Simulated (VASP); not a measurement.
# HfAu2 (I4/mmm) in VASP: a series of runs, part 2 of 2

VASP 6.6.1. The steps go on from the part before.

**5. Single point, PBEsol (uniaxial strain along c: -2.0 %, then relaxed in part)**

Input file INCAR:

```
ALGO = Fast
EDIFF = 1E-7
ENCUT = 520
GGA = PS
ISIF = 2
ISMEAR = 0
LASPH = T
LCHARG = F
LREAL = F
LWAVE = F
NBANDS = 41
NELM = 100
PREC = Accurate
SIGMA = 0.1
```

Input file KPOINTS:

```
k-points
0
Gamma
  10 10 4
```

Input file POSCAR:

```
HfAu2
1.0
    3.5518507172      0.0000000000      0.0000000000
    0.0000000000      3.5518507172      0.0000000000
    0.0000000000      0.0000000000      8.4972156143
Hf Au
2 4
Direct
    0.0000000000      0.0000000000      0.0000000000
    0.5000000000      0.5000000000      0.5000000000
    0.5000000000      0.5000000000      0.1676733512
    0.0000000000      0.0000000000      0.3323266488
    0.0000000000      0.0000000000      0.6676733512
    0.5000000000      0.5000000000      0.8323266488
```

Potentials or basis: VASP PAW PBE potentials, release 64 (Hf_pv, Au).

Started as:

```
$ cat potpaw_PBE.64/Hf_pv/POTCAR potpaw_PBE.64/Au/POTCAR > POTCAR
$ mpirun -np 1 vasp_std > vasp.out
```

OUTCAR:

```text
EDIFF = 1E-7
   ENCUT = 520
   GGA = PS
   ISIF = 2
   ISMEAR = 0
   LASPH = T
   LREAL = F
   NELM = 100
   PREC = Accurate

 ion  position               nearest neighbor table
   1  0.000  0.000  0.000-   4 2.82   5 2.82   3 2.89   6 2.89   3 2.89   6 2.89   3 2.89   6 2.89
                             3 2.89   6 2.89
   2  0.500  0.500  0.500-   3 2.82   6 2.82   5 2.89   4 2.89   4 2.89   5 2.89   4 2.89   5 2.89
                             4 2.89   5 2.89
   3  0.500  0.500  0.168-   2 2.82   6 2.85   4 2.87   4 2.87   4 2.87   4 2.87   1 2.89   1 2.89
                             1 2.89   1 2.89
[... 1288 lines left out ...]
  Total       -0.6507697     -0.6507697      2.3867994      0.0000000     -0.0000000      0.0000000
  in kB       -9.7263947     -9.7263947     35.6730673      0.0000000     -0.0000000      0.0000000
  external PRESSURE =       5.4067593 kB  Pullay stress =       0.0000000 kB

 VOLUME and BASIS-vectors are now :
 -----------------------------------------------------------------------------
  energy-cutoff  :      520.00
  volume of cell :      107.20
      direct lattice vectors                 reciprocal lattice vectors
     3.551850717  0.000000000  0.000000000     0.281543364  0.000000000  0.000000000
     0.000000000  3.551850717  0.000000000     0.000000000  0.281543364  0.000000000
     0.000000000  0.000000000  8.497215614     0.000000000  0.000000000  0.117685610

 POSITION                                       TOTAL-FORCE (eV/Angst)
 -----------------------------------------------------------------------------------
      0.00000      0.00000      0.00000        -0.000000     -0.000000      0.000000
      1.77593      1.77593      4.24861        -0.000000      0.000000     -0.000000
      1.77593      1.77593      1.42476        -0.000000     -0.000000     -0.027876
      0.00000      0.00000      2.82385         0.000000     -0.000000      0.027876
      0.00000      0.00000      5.67336        -0.000000     -0.000000     -0.027876
      1.77593      1.77593      7.07246         0.000000      0.000000      0.027876
 -----------------------------------------------------------------------------------
    total drift:                                0.000000      0.000000      0.000000

  FREE ENERGIE OF THE ION-ELECTRON SYSTEM (eV)
  ---------------------------------------------------
  free  energy   TOTEN  =       -40.4323212725 eV

  energy  without entropy=      -40.4179078931  energy(sigma->0) =      -40.42511458
```

OSZICAR:

```text
N       E                     dE             d eps       ncg     rms          rms(c)
DAV:   1     0.389505024804E+03    0.38951E+03   -0.33227E+04  5166   0.153E+03
DAV:   2    -0.275178792423E+02   -0.41702E+03   -0.39407E+03  5818   0.366E+02
DAV:   3    -0.438635732650E+02   -0.16346E+02   -0.15921E+02  5962   0.606E+01
DAV:   4    -0.441242505951E+02   -0.26068E+00   -0.25973E+00  5851   0.782E+00
DAV:   5    -0.441281020494E+02   -0.38515E-02   -0.38494E-02  5987   0.906E-01    0.822E+01
RMM:   6    -0.409723793640E+02    0.31557E+01   -0.97114E+00  5170   0.146E+01    0.437E+01
RMM:   7    -0.405068842201E+02    0.46550E+00   -0.24759E+00  5337   0.604E+00    0.107E+01
RMM:   8    -0.404561208305E+02    0.50763E-01   -0.51727E-01  5547   0.346E+00    0.189E+00
RMM:   9    -0.404319244682E+02    0.24196E-01   -0.11385E-01  5479   0.151E+00    0.118E+00
RMM:  10    -0.404322156113E+02   -0.29114E-03   -0.17020E-02  6393   0.473E-01    0.633E-01
RMM:  11    -0.404323355200E+02   -0.11991E-03   -0.21428E-03  6526   0.162E-01    0.282E-01
RMM:  12    -0.404323407738E+02   -0.52538E-05   -0.86683E-04  5730   0.127E-01    0.251E-01
RMM:  13    -0.404323227664E+02    0.18007E-04   -0.20398E-04  5887   0.626E-02    0.108E-01
RMM:  14    -0.404323222187E+02    0.54771E-06   -0.46470E-05  6180   0.235E-02    0.816E-02
RMM:  15    -0.404323212004E+02    0.10183E-05   -0.81323E-06  6152   0.117E-02    0.127E-02
RMM:  16    -0.404323212457E+02   -0.45355E-07   -0.20718E-06  5972   0.525E-03    0.177E-03
RMM:  17    -0.404323212725E+02   -0.26749E-07   -0.37249E-07  4468   0.206E-03
   1 F= -.40432321E+02 E0= -.40425115E+02  d E =-.144134E-01
```

stdout:

```text
POSCAR found type information on POSCAR HfAu
 POSCAR found :  2 types and       6 ions
 scaLAPACK will be used
 -----------------------------------------------------------------------------
|                                                                             |
|                                                                             |
|     You enforced a specific xc type in the INCAR file but a different       |
|     I HOPE YOU KNOW WHAT YOU ARE DOING!                                     |
|                                                                             |
 -----------------------------------------------------------------------------

 LDA part: xc-table for (Slater+PW92), standard interpolation
 POSCAR, INCAR and KPOINTS ok, starting setup
 FFT: planning ... GRIDC
 FFT: planning ... GRID_SOFT
 FFT: planning ... GRID
 WAVECAR not read
 entering main loop
```

Run time: 2.5 min. Hardware: 1 thread of AMD EPYC 9R45 (Zen 5), shared host; peak memory 0.34 GiB.

Results:

| Quantity | Value |
| --- | --- |
| Free energy | -40.4323 eV |
| Pressure | 0.5 GPa |
| Largest force | 0.028 eV/Å |
| Band gap on the k mesh | zero (bands 32 and 33 overlap by 0.45 eV) |

Forces in eV/Å, atoms in the order of the input:
```
Hf   0.000  0.000  0.000
Hf   0.000  0.000  0.000
Au   0.000  0.000 -0.028
Au   0.000  0.000  0.028
Au   0.000  0.000 -0.028
Au   0.000  0.000  0.028
```

Caveat: the cell differs from its parent crystal (uniaxial strain along c: -2.0 %, then relaxed in part); the PAW data sets were made with another functional, which shifts forces and pressure a little; spin-orbit coupling is left out, which moves the levels of the heavy elements.

**6. Overview**

| cell | further INCAR settings | gap on the mesh (eV) | pressure (GPa) | largest force (eV/Å) |
| --- | --- | --- | --- | --- |
| a = 3.560, b = 3.560, c = 8.324 Å, 6 atoms, atomic positions A | ALGO = Fast; EDIFF = 1e-07; NBANDS = 41 | none | 4.3 | 0.04 |
| a = 3.543, b = 3.543, c = 8.497 Å, 6 atoms, atomic positions B | ALGO = Fast; EDIFF = 1e-06; NBANDS = 41 | none | 1.4 | 0.05 |
| a = 3.578, b = 3.578, c = 8.324 Å, 6 atoms, atomic positions C | ALGO = Fast; EDIFF = 1e-06; NBANDS = 41 | none | 2.6 | 0.02 |
| a = 3.552, b = 3.552, c = 8.497 Å, 6 atoms, atomic positions A | ALGO = Fast; EDIFF = 1e-07; NBANDS = 41 | none | 0.5 | 0.03 |

Alike in all rows: task single point; level PBEsol; potentials or basis VASP PAW PBE potentials, release 64 (Hf_pv, Au); no spin polarisation; k mesh 10 × 10 × 4; cutoff (eV) 520; smearing gaussian 0.1 eV.

Caveats: the PAW data sets were made with another functional, which shifts forces and pressure a little; spin-orbit coupling is left out, which moves the levels of the heavy elements; the stress differs along the axes, from 1 to 11 GPa (at least some runs); the stress differs along the axes, from -1 to 10 GPa (at least some runs).

Total energies depend on the potentials used, so only differences within one code and one set of settings carry meaning.
